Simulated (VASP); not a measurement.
# Gap, carriers and strain in CdCl2, part 2 of 3

Aim: the gap of CdCl2, the masses at its band edges and their response to strain. The start is a computed cell from the Materials Project.

VASP 6.6.1, plane waves and PAW; the level of theory is named at each step.

So far, least gap on mesh and path (eV): 3.40 in steps 3, 5 and 8.

### 9. Strained cell, atoms relaxed, strain hydrostatic -0.5 %

Strain can move atoms inside the cell where symmetry leaves them free, so a relaxation comes before the gap is read.

File INCAR:

```
SYSTEM = CdCl2
PREC = Accurate
ENCUT = 400
EDIFF = 1E-06
NELM = 100
ISMEAR = 0
SIGMA = 0.02
LREAL = .FALSE.
ALGO = Normal
GGA = CA
NBANDS = 19
LORBIT = 11
LWAVE = .FALSE.
LCHARG = .FALSE.
KPAR = 4
IBRION = 2
NSW = 30
ISIF = 2
EDIFFG = -0.003
```

File POSCAR:

```
CdCl2
1.0
    3.8383299100      0.0000000000      0.0000000000
    1.9065991000      3.3316331250      0.0000000000
    0.6414506300      0.4687405200      6.1346257350
Cd Cl
1 2
Direct
    0.5000000000      0.5000000000      0.0000000000
    0.8119801272      0.8019492621      0.2241240807
    0.1880198728      0.1980507379      0.7758759193
```

File KPOINTS:

```
Automatic mesh
0
Gamma
8 8 6
0 0 0
```

PAW data sets: Cd and Cl (LDA family, release 64).

The run is started by

```console
mpirun -np 4 vasp_std
```

Wall time 37 s (4 MPI ranks of Intel Xeon 6975P-C (Granite Rapids), shared host); peak memory 1.1 GiB.

Step by step:

```csv
step,energy less that of the first step (eV),largest force (eV/Å)
1,0.0000,0.1067
2,-0.0009,0.0740
3,-0.0018,0.0031
4,-0.0018,0.0026
```

The atoms that moved most (Å):

```csv
atom,dx,dy,dz,length
Cl3,0.000,-0.001,-0.017,0.017
Cl2,0.000,0.001,0.017,0.017
```

The relaxed structure:

```
Cd Cl
1.0
     3.83833    0.00000    0.00000
     1.90660    3.33163    0.00000
     0.64145    0.46874    6.13463
Cd Cl
1 2
Direct
  0.50000 0.50000 0.00000
  0.81157 0.80171 0.22691
  0.18843 0.19829 0.77309
```

Numbers from this step:

```yaml
scf_cycles: 27
bands: 19
free_energy_toten: -9.204 eV
fermi_energy: -0.7555 eV
pressure: -1.654 GPa
gap_on_the_k_mesh: 3.421 eV
least_direct_gap_on_the_k_mesh: 3.473 eV
```

The relaxation ends 0.6 meV an atom lower, with a largest force of 0.0026 eV/Å.

### 10. Bands of the strained cell, strain hydrostatic -0.5 %

The gap is read at the strained, relaxed geometry.

INCAR: that of step 9 with these lines changed.

```diff
@@ -10,3 +10,3 @@
 GGA = CA
-NBANDS = 19
+NBANDS = 26
 LORBIT = 11
@@ -15,5 +15,2 @@
 KPAR = 4
-IBRION = 2
-NSW = 30
 ISIF = 2
-EDIFFG = -0.003
```

File POSCAR:

```
CdCl2
1.0
    3.8383299100      0.0000000000      0.0000000000
    1.9065991000      3.3316331250      0.0000000000
    0.6414506300      0.4687405200      6.1346257350
Cd Cl
1 2
Direct
    0.5000000000      0.5000000000      0.0000000000
    0.8115738913      0.8017100674      0.2269117227
    0.1884261087      0.1982899326      0.7730882773
```

KPOINTS is that of step 9.

File KPOINTS_OPT:

```
Line mode
16
Line-mode
Reciprocal
  0.00000000   0.00000000   0.50000000 X
  0.00000000   0.00000000   0.00000000 GAMMA

  0.00000000   0.00000000   0.00000000 GAMMA
  0.50000000   0.00000000   0.00000000 Y

  0.50000000   0.00000000   0.50000000 L
  0.00000000   0.00000000   0.00000000 GAMMA

  0.00000000   0.00000000   0.00000000 GAMMA
  0.00000000   0.50000000   0.00000000 Z

  0.00000000   0.50000000   0.50000000 N
  0.00000000   0.00000000   0.00000000 GAMMA

  0.00000000   0.00000000   0.00000000 GAMMA
  0.50000000   0.50000000   0.00000000 M

  0.50000000   0.50000000   0.50000000 R
  0.00000000   0.00000000   0.00000000 GAMMA
```

The run is started by

```console
mpirun -np 4 vasp_std
```

Elapsed: 32 s, on 4 MPI ranks; peak memory 1.7 GiB; 2.1 min of CPU time.

This step gave:

```
SCF cycles                        : 13
bands                             : 26
Fermi energy                      : -0.8083 eV
pressure                          : -1.643 GPa
least gap on mesh and path        : 3.421 eV
least direct gap on mesh and path : 3.473 eV
```

The electronic bands at the labelled points (eV, zero at the valence-band top; v1 is the highest filled band, c1 the lowest empty one):

```csv
point,v4,v3,v2,v1,c1,c2,c3,c4
X,-0.75,-0.67,-0.07,-0.02,4.33,5.82,8.97,8.98
0.53 of the way,-0.69,-0.63,-0.07,-0.06,3.82,5.93,8.97,9.01
Γ,-0.65,-0.27,-0.13,-0.05,3.42,5.97,8.97,9.07
0.47 of the way,-1.12,-1.04,-0.22,-0.07,4.73,6.97,8.02,9.65
Y,-1.65,-1.53,-0.33,-0.06,4.86,6.99,9.00,9.65
jump to L,-1.61,-1.12,-0.19,-0.07,4.59,6.64,9.34,9.38
0.47 of the way,-1.22,-1.15,-0.18,-0.09,4.97,6.59,8.47,9.67
Γ,-0.65,-0.27,-0.13,-0.05,3.42,5.97,8.97,9.07
0.47 of the way,-1.12,-1.04,-0.23,-0.07,4.74,6.99,8.01,9.66
Z,-1.65,-1.51,-0.38,-0.06,4.87,7.04,9.03,9.64
jump to N,-1.60,-1.15,-0.17,-0.05,4.58,6.60,9.35,9.36
0.53 of the way,-1.12,-1.03,-0.17,-0.08,4.82,6.68,8.15,9.63
Γ,-0.65,-0.27,-0.13,-0.05,3.42,5.97,8.97,9.07
0.53 of the way,-1.25,-1.13,-0.11,-0.06,4.82,6.71,8.30,9.63
M,-1.69,-1.51,-0.05,-0.02,4.66,6.66,8.61,9.53
jump to R,-1.59,-1.13,-0.42,-0.19,4.75,7.03,8.91,9.77
0.53 of the way,-1.08,-1.00,-0.36,-0.15,4.67,7.11,8.03,9.58
Γ,-0.65,-0.27,-0.13,-0.05,3.42,5.97,8.97,9.07
```

Of the projections kept (Cd, Cl), the largest for each band there; the rest of the weight can lie on other orbitals:

```csv
point,v4,v3,v2,v1,c1,c2,c3,c4
X,Cl 0.97,Cl 0.97,Cl 0.85,Cl 0.85,Cl 0.54,Cd 0.57,Cd 0.94,Cd 0.93
Γ,Cl 0.97,Cl 0.99,Cl 0.85,Cl 0.85,Cd 0.51,Cd 0.70,Cd 0.92,Cd 0.93
Y,Cl 0.93,Cl 0.95,Cl 0.88,Cl 0.87,Cd 0.63,Cd 0.57,Cd 0.55,Cd 0.66
L,Cl 0.93,Cl 0.95,Cl 0.88,Cl 0.88,Cd 0.64,Cd 0.52,Cd 0.78,Cd 0.83
Γ,Cl 0.97,Cl 0.99,Cl 0.85,Cl 0.85,Cd 0.51,Cd 0.70,Cd 0.92,Cd 0.93
Z,Cl 0.93,Cl 0.95,Cl 0.88,Cl 0.87,Cd 0.63,Cd 0.57,Cd 0.55,Cd 0.68
```

Between step 8 and this run (strain hydrostatic -0.5 %) the value for the least gap on mesh and path moves from 3.40 eV to 3.42 eV.

### 11. Strained cell, atoms relaxed, strain hydrostatic 0.5 %

INCAR: that of step 10 with these lines changed.

```diff
@@ -10,3 +10,3 @@
 GGA = CA
-NBANDS = 26
+NBANDS = 19
 LORBIT = 11
@@ -15,2 +15,5 @@
 KPAR = 4
+IBRION = 2
+NSW = 30
 ISIF = 2
+EDIFFG = -0.003
```

File POSCAR:

```
CdCl2
1.0
    3.8769060900      0.0000000000      0.0000000000
    1.9257609000      3.3651168750      0.0000000000
    0.6478973700      0.4734514800      6.1962802650
Cd Cl
1 2
Direct
    0.5000000000      0.5000000000      0.0000000000
    0.8119801272      0.8019492621      0.2241240807
    0.1880198728      0.1980507379      0.7758759193
```

KPOINTS is that of step 10.

The run is started by

```console
mpirun -np 4 vasp_std
```

Run time: 45 s. Hardware: 4 MPI ranks; peak memory 1.1 GiB.

Step by step:

```csv
step,energy less that of the first step (eV),largest force (eV/Å)
1,0.0000,0.1040
2,-0.0009,0.0746
3,-0.0018,0.0178
4,-0.0019,0.0022
```

The atoms that moved most (Å):

```csv
atom,dx,dy,dz,length
Cl3,0.000,0.000,0.018,0.018
Cl2,0.000,0.000,-0.018,0.018
```

Final coordinates:

```cif
data_structure
_symmetry_space_group_name_H-M 'P 1'
_symmetry_Int_Tables_number 1
_cell_length_a 3.8769
_cell_length_b 3.8772
_cell_length_c 6.2480
_cell_angle_alpha 83.265
_cell_angle_beta 84.048
_cell_angle_gamma 60.219
_cell_volume 80.84
loop_
_atom_site_label
_atom_site_type_symbol
_atom_site_fract_x
_atom_site_fract_y
_atom_site_fract_z
_atom_site_occupancy
Cd1 Cd 0.50000 0.50000 0.00000 1
Cl2 Cl 0.81209 0.80243 0.22123 1
Cl3 Cl 0.18791 0.19757 0.77877 1
```

The relaxation ends 0.6 meV an atom lower, with a largest force of 0.0022 eV/Å.

### 12. Bands of the strained cell, strain hydrostatic 0.5 %

INCAR: that of step 11 with these lines changed.

```diff
@@ -10,3 +10,3 @@
 GGA = CA
-NBANDS = 19
+NBANDS = 26
 LORBIT = 11
@@ -15,5 +15,2 @@
 KPAR = 4
-IBRION = 2
-NSW = 30
 ISIF = 2
-EDIFFG = -0.003
```

File POSCAR:

```
CdCl2
1.0
    3.8769060900      0.0000000000      0.0000000000
    1.9257609000      3.3651168750      0.0000000000
    0.6478973700      0.4734514800      6.1962802650
Cd Cl
1 2
Direct
    0.5000000000      0.5000000000      0.0000000000
    0.8120945180      0.8024340655      0.2212300495
    0.1879054820      0.1975659345      0.7787699505
```

KPOINTS is that of step 11.

KPOINTS_OPT is that of step 10.

The run is started by

```console
mpirun -np 4 vasp_std
```

Wall time 38 s (4 MPI ranks); peak memory 1.8 GiB; 2.5 min of CPU time.

The run ends at a pressure of -2.03 GPa, with forces up to 0.0021 eV/Å.

### 13. Strained cell, atoms relaxed, strain along x -0.5 %

INCAR: that of step 12 with these lines changed.

```diff
@@ -10,3 +10,3 @@
 GGA = CA
-NBANDS = 26
+NBANDS = 19
 LORBIT = 11
@@ -15,2 +15,5 @@
 KPAR = 4
+IBRION = 2
+NSW = 30
 ISIF = 2
+EDIFFG = -0.003
```

File POSCAR:

```
CdCl2
1.0
    3.8383299100      0.0000000000      0.0000000000
    1.9065991000      3.3483750000      0.0000000000
    0.6414506300      0.4710960000      6.1654530000
Cd Cl
1 2
Direct
    0.5000000000      0.5000000000      0.0000000000
    0.8119801272      0.8019492621      0.2241240807
    0.1880198728      0.1980507379      0.7758759193
```

KPOINTS is that of step 12.

The run is started by

```console
mpirun -np 4 vasp_std
```

Run time: 34 s. Hardware: 4 MPI ranks; peak memory 1.1 GiB.

Hardly anything moved in the relaxation; the energy changed by under 0.2 meV an atom.

### 14. Bands of the strained cell, strain along x -0.5 %

INCAR: that of step 13 with these lines changed.

```diff
@@ -10,3 +10,3 @@
 GGA = CA
-NBANDS = 19
+NBANDS = 26
 LORBIT = 11
@@ -15,5 +15,2 @@
 KPAR = 4
-IBRION = 2
-NSW = 30
 ISIF = 2
-EDIFFG = -0.003
```

File POSCAR:

```
CdCl2
1.0
    3.8383299100      0.0000000000      0.0000000000
    1.9065991000      3.3483750000      0.0000000000
    0.6414506300      0.4710960000      6.1654530000
Cd Cl
1 2
Direct
    0.5000000000      0.5000000000      0.0000000000
    0.8117312229      0.8020330021      0.2249102327
    0.1882687771      0.1979669979      0.7750897673
```

KPOINTS is that of step 13.

KPOINTS_OPT is that of step 12.

The run is started by

```console
mpirun -np 4 vasp_std
```

The job ended after 34 s (4 MPI ranks; peak memory 1.8 GiB; 2.2 min of CPU time).

Electronic bands along the path, in eV, zero at the valence-band top; v1 is the highest filled band, c1 the lowest empty one:

```csv
point,v4,v3,v2,v1,c1,c2,c3,c4
X,-0.74,-0.67,-0.07,-0.02,4.30,5.82,8.93,8.98
0.53 of the way,-0.68,-0.61,-0.08,-0.06,3.81,5.93,8.93,9.02
Γ,-0.65,-0.26,-0.12,-0.05,3.42,5.96,8.93,9.07
0.53 of the way,-1.22,-1.17,-0.22,-0.07,4.88,6.90,8.30,9.69
Y,-1.65,-1.50,-0.31,-0.06,4.85,6.99,9.02,9.66
jump to L,-1.62,-1.10,-0.18,-0.07,4.59,6.65,9.37,9.39
0.53 of the way,-1.12,-1.01,-0.19,-0.08,4.83,6.65,8.18,9.61
Γ,-0.65,-0.26,-0.12,-0.05,3.42,5.96,8.93,9.07
0.47 of the way,-1.11,-1.03,-0.22,-0.05,4.73,6.99,7.97,9.67
Z,-1.63,-1.48,-0.36,-0.05,4.88,7.07,9.06,9.69
jump to N,-1.59,-1.14,-0.15,-0.04,4.60,6.64,9.37,9.40
0.47 of the way,-1.20,-1.12,-0.15,-0.07,4.94,6.60,8.42,9.69
Γ,-0.65,-0.26,-0.12,-0.05,3.42,5.96,8.93,9.07
0.47 of the way,-1.14,-0.95,-0.13,-0.07,4.68,6.76,8.05,9.56
M,-1.69,-1.46,-0.05,-0.02,4.66,6.66,8.63,9.53
jump to R,-1.60,-1.11,-0.40,-0.18,4.74,7.03,8.95,9.78
0.47 of the way,-1.18,-1.08,-0.37,-0.15,4.76,7.16,8.28,9.43
Γ,-0.65,-0.26,-0.12,-0.05,3.42,5.96,8.93,9.07
```

Of the projections kept (Cd, Cl), the largest for each band there; the rest of the weight can lie on other orbitals:

```csv
point,v4,v3,v2,v1,c1,c2,c3,c4
X,Cl 0.97,Cl 0.97,Cl 0.85,Cl 0.85,Cl 0.54,Cd 0.57,Cd 0.93,Cd 0.93
Γ,Cl 0.97,Cl 0.99,Cl 0.85,Cl 0.85,Cd 0.51,Cd 0.70,Cd 0.92,Cd 0.92
Y,Cl 0.93,Cl 0.95,Cl 0.88,Cl 0.87,Cd 0.63,Cd 0.57,Cd 0.55,Cd 0.67
L,Cl 0.93,Cl 0.95,Cl 0.88,Cl 0.88,Cd 0.64,Cd 0.53,Cd 0.78,Cd 0.83
Γ,Cl 0.97,Cl 0.99,Cl 0.85,Cl 0.85,Cd 0.51,Cd 0.70,Cd 0.92,Cd 0.92
Z,Cl 0.93,Cl 0.95,Cl 0.88,Cl 0.87,Cd 0.62,Cd 0.57,Cd 0.55,Cd 0.67
```

Between step 8 and this run (strain along x -0.5 %) the value for the least gap on mesh and path moves from 3.40 eV to 3.42 eV.

### 15. Strained cell, atoms relaxed, strain along x 0.5 %

INCAR: that of step 14 with these lines changed.

```diff
@@ -10,3 +10,3 @@
 GGA = CA
-NBANDS = 26
+NBANDS = 19
 LORBIT = 11
@@ -15,2 +15,5 @@
 KPAR = 4
+IBRION = 2
+NSW = 30
 ISIF = 2
+EDIFFG = -0.003
```

File POSCAR:

```
CdCl2
1.0
    3.8769060900      0.0000000000      0.0000000000
    1.9257609000      3.3483750000      0.0000000000
    0.6478973700      0.4710960000      6.1654530000
Cd Cl
1 2
Direct
    0.5000000000      0.5000000000      0.0000000000
    0.8119801272      0.8019492621      0.2241240807
    0.1880198728      0.1980507379      0.7758759193
```

KPOINTS is that of step 14.

The run is started by

```console
mpirun -np 4 vasp_std
```

Run time: 32 s. Hardware: 4 MPI ranks; peak memory 1.1 GiB; 2.1 min of CPU time.

Step by step:

```csv
step,energy less that of the first step (eV),largest force (eV/Å)
1,0.0000,0.0332
2,-0.0001,0.0236
3,-0.0002,0.0017
```

Final coordinates:

```
Cd Cl
1.0
     3.87691    0.00000    0.00000
     1.92576    3.34837    0.00000
     0.64790    0.47110    6.16545
Cd Cl
1 2
Direct
  0.50000 0.50000 0.00000
  0.81193 0.80214 0.22322
  0.18807 0.19786 0.77678
```

From the first step to the last the energy fell by 0.000 eV, and the largest move was 0.006 Å (Cl3 and 1 other atom alike).

### 16. Bands of the strained cell, strain along x 0.5 %

INCAR: that of step 15 with these lines changed.

```diff
@@ -10,3 +10,3 @@
 GGA = CA
-NBANDS = 19
+NBANDS = 26
 LORBIT = 11
@@ -15,5 +15,2 @@
 KPAR = 4
-IBRION = 2
-NSW = 30
 ISIF = 2
-EDIFFG = -0.003
```

File POSCAR:

```
CdCl2
1.0
    3.8769060900      0.0000000000      0.0000000000
    1.9257609000      3.3483750000      0.0000000000
    0.6478973700      0.4710960000      6.1654530000
Cd Cl
1 2
Direct
    0.5000000000      0.5000000000      0.0000000000
    0.8119286094      0.8021447190      0.2232241320
    0.1880713906      0.1978552810      0.7767758680
```

KPOINTS is that of step 15.

File KPOINTS_OPT:

```
Line mode
16
Line-mode
Reciprocal
  0.50000000   0.00000000   0.00000000 X
  0.00000000   0.00000000   0.00000000 GAMMA

  0.00000000   0.00000000   0.00000000 GAMMA
  0.00000000   0.00000000   0.50000000 Y

  0.50000000   0.00000000   0.50000000 L
  0.00000000   0.00000000   0.00000000 GAMMA

  0.00000000   0.00000000   0.00000000 GAMMA
 -0.50000000  -0.50000000  -0.50000000 Z

  0.00000000  -0.50000000  -0.50000000 N
  0.00000000   0.00000000   0.00000000 GAMMA

  0.00000000   0.00000000   0.00000000 GAMMA
 -0.50000000  -0.50000000   0.00000000 M

  0.00000000  -0.50000000   0.00000000 R
  0.00000000   0.00000000   0.00000000 GAMMA
```

The run is started by

```console
mpirun -np 4 vasp_std
```

Wall time 35 s (4 MPI ranks); peak memory 1.8 GiB.

The run ends at a pressure of -1.94 GPa, with forces up to 0.0017 eV/Å.

### 17. Strained cell, atoms relaxed

INCAR: that of step 16 with these lines changed.

```diff
@@ -10,3 +10,3 @@
 GGA = CA
-NBANDS = 26
+NBANDS = 19
 LORBIT = 11
@@ -15,2 +15,5 @@
 KPAR = 4
+IBRION = 2
+NSW = 30
 ISIF = 2
+EDIFFG = -0.003
```

File POSCAR:

```
CdCl2
1.0
    3.8576180000      0.0000000000      0.0000000000
    1.9161800000      3.3316331250      0.0000000000
    0.6446740000      0.4687405200      6.1654530000
Cd Cl
1 2
Direct
    0.5000000000      0.5000000000      0.0000000000
    0.8119801272      0.8019492621      0.2241240807
    0.1880198728      0.1980507379      0.7758759193
```

KPOINTS is that of step 16.

The run is started by

```console
mpirun -np 4 vasp_std
```

It took 36 s on 4 MPI ranks; peak memory 1.2 GiB; 2.4 min of CPU time.

### 18. Bands of the strained cell

INCAR: that of step 17 with these lines changed.

```diff
@@ -10,3 +10,3 @@
 GGA = CA
-NBANDS = 19
+NBANDS = 26
 LORBIT = 11
@@ -15,5 +15,2 @@
 KPAR = 4
-IBRION = 2
-NSW = 30
 ISIF = 2
-EDIFFG = -0.003
```

File POSCAR:

```
CdCl2
1.0
    3.8576180000      0.0000000000      0.0000000000
    1.9161800000      3.3316331250      0.0000000000
    0.6446740000      0.4687405200      6.1654530000
Cd Cl
1 2
Direct
    0.5000000000      0.5000000000      0.0000000000
    0.8118105484      0.8018819955      0.2248979981
    0.1881894516      0.1981180045      0.7751020019
```

KPOINTS is that of step 17.

KPOINTS_OPT is that of step 16.

The run is started by

```console
mpirun -np 4 vasp_std
```

Elapsed: 36 s, on 4 MPI ranks; peak memory 1.8 GiB; 2.3 min of CPU time.

Electronic bands along the path, in eV, zero at the valence-band top; v1 is the highest filled band, c1 the lowest empty one:

```csv
point,v4,v3,v2,v1,c1,c2,c3,c4
X,-1.64,-1.50,-0.31,-0.06,4.86,7.01,9.02,9.67
0.47 of the way,-1.22,-1.17,-0.22,-0.06,4.88,6.92,8.28,9.71
Γ,-0.65,-0.26,-0.12,-0.06,3.42,5.96,8.96,9.03
0.53 of the way,-0.69,-0.69,-0.07,-0.06,3.89,5.91,8.94,8.99
Y,-0.74,-0.68,-0.08,-0.02,4.30,5.81,8.92,8.99
jump to L,-1.60,-1.11,-0.18,-0.07,4.60,6.67,9.38,9.39
0.47 of the way,-1.21,-1.12,-0.18,-0.08,4.96,6.59,8.46,9.67
Γ,-0.65,-0.26,-0.12,-0.06,3.42,5.96,8.96,9.03
0.47 of the way,-1.08,-0.98,-0.35,-0.14,4.66,7.10,8.00,9.57
Z,-1.59,-1.12,-0.40,-0.17,4.75,7.05,8.94,9.78
jump to N,-1.62,-1.13,-0.16,-0.05,4.58,6.61,9.36,9.39
0.47 of the way,-1.22,-1.11,-0.16,-0.09,4.93,6.58,8.46,9.65
Γ,-0.65,-0.26,-0.12,-0.06,3.42,5.96,8.96,9.03
0.53 of the way,-1.24,-1.11,-0.11,-0.06,4.81,6.71,8.29,9.64
M,-1.68,-1.47,-0.04,-0.02,4.67,6.68,8.63,9.56
jump to R,-1.66,-1.47,-0.36,-0.07,4.85,7.02,9.05,9.63
0.53 of the way,-1.13,-1.02,-0.22,-0.07,4.73,6.96,8.01,9.62
Γ,-0.65,-0.26,-0.12,-0.06,3.42,5.96,8.96,9.03
```

Of the projections kept (Cd, Cl), the largest for each band there; the rest of the weight can lie on other orbitals:

```csv
point,v4,v3,v2,v1,c1,c2,c3,c4
X,Cl 0.93,Cl 0.95,Cl 0.88,Cl 0.87,Cd 0.63,Cd 0.57,Cd 0.55,Cd 0.65
Γ,Cl 0.97,Cl 0.99,Cl 0.85,Cl 0.85,Cd 0.51,Cd 0.70,Cd 0.92,Cd 0.92
Y,Cl 0.97,Cl 0.97,Cl 0.85,Cl 0.85,Cl 0.54,Cd 0.57,Cd 0.93,Cd 0.93
L,Cl 0.93,Cl 0.95,Cl 0.88,Cl 0.88,Cd 0.64,Cd 0.52,Cd 0.78,Cd 0.83
Γ,Cl 0.97,Cl 0.99,Cl 0.85,Cl 0.85,Cd 0.51,Cd 0.70,Cd 0.92,Cd 0.92
Z,Cl 0.92,Cl 0.95,Cl 0.88,Cl 0.87,Cd 0.62,Cd 0.50,Cd 0.96,Cd 0.56
```

For the least gap on mesh and path, step 8 gave 3.40 eV; this run, with strain along y -0.5 %, gives 3.42 eV.

### 19. Strained cell, atoms relaxed

INCAR: that of step 18 with these lines changed.

```diff
@@ -10,3 +10,3 @@
 GGA = CA
-NBANDS = 26
+NBANDS = 19
 LORBIT = 11
@@ -15,2 +15,5 @@
 KPAR = 4
+IBRION = 2
+NSW = 30
 ISIF = 2
+EDIFFG = -0.003
```

File POSCAR:

```
CdCl2
1.0
    3.8576180000      0.0000000000      0.0000000000
    1.9161800000      3.3651168750      0.0000000000
    0.6446740000      0.4734514800      6.1654530000
Cd Cl
1 2
Direct
    0.5000000000      0.5000000000      0.0000000000
    0.8119801272      0.8019492621      0.2241240807
    0.1880198728      0.1980507379      0.7758759193
```

KPOINTS is that of step 18.

The run is started by

```console
mpirun -np 4 vasp_std
```

Run time: 34 s. Hardware: 4 MPI ranks; peak memory 1.1 GiB.

(Continued in part 3 of 3.)

[Lines on the potential files, build, host, timing and source positions are cut from VASP's logs without a mark.]

[Logs are printed without paths, hosts, clocks, repeated set-up lines and the standing remarks that a program may print on its own settings, such as how far it seeks lower states.]

[Hosts, paths, dates, database ids (printed as entryN), source tags and the programs' standing remarks are cut or masked in the printed files.]

[In band tables of VASP the shares of atoms and orbitals are scaled to a sum of 1 inside the atoms' spheres.]
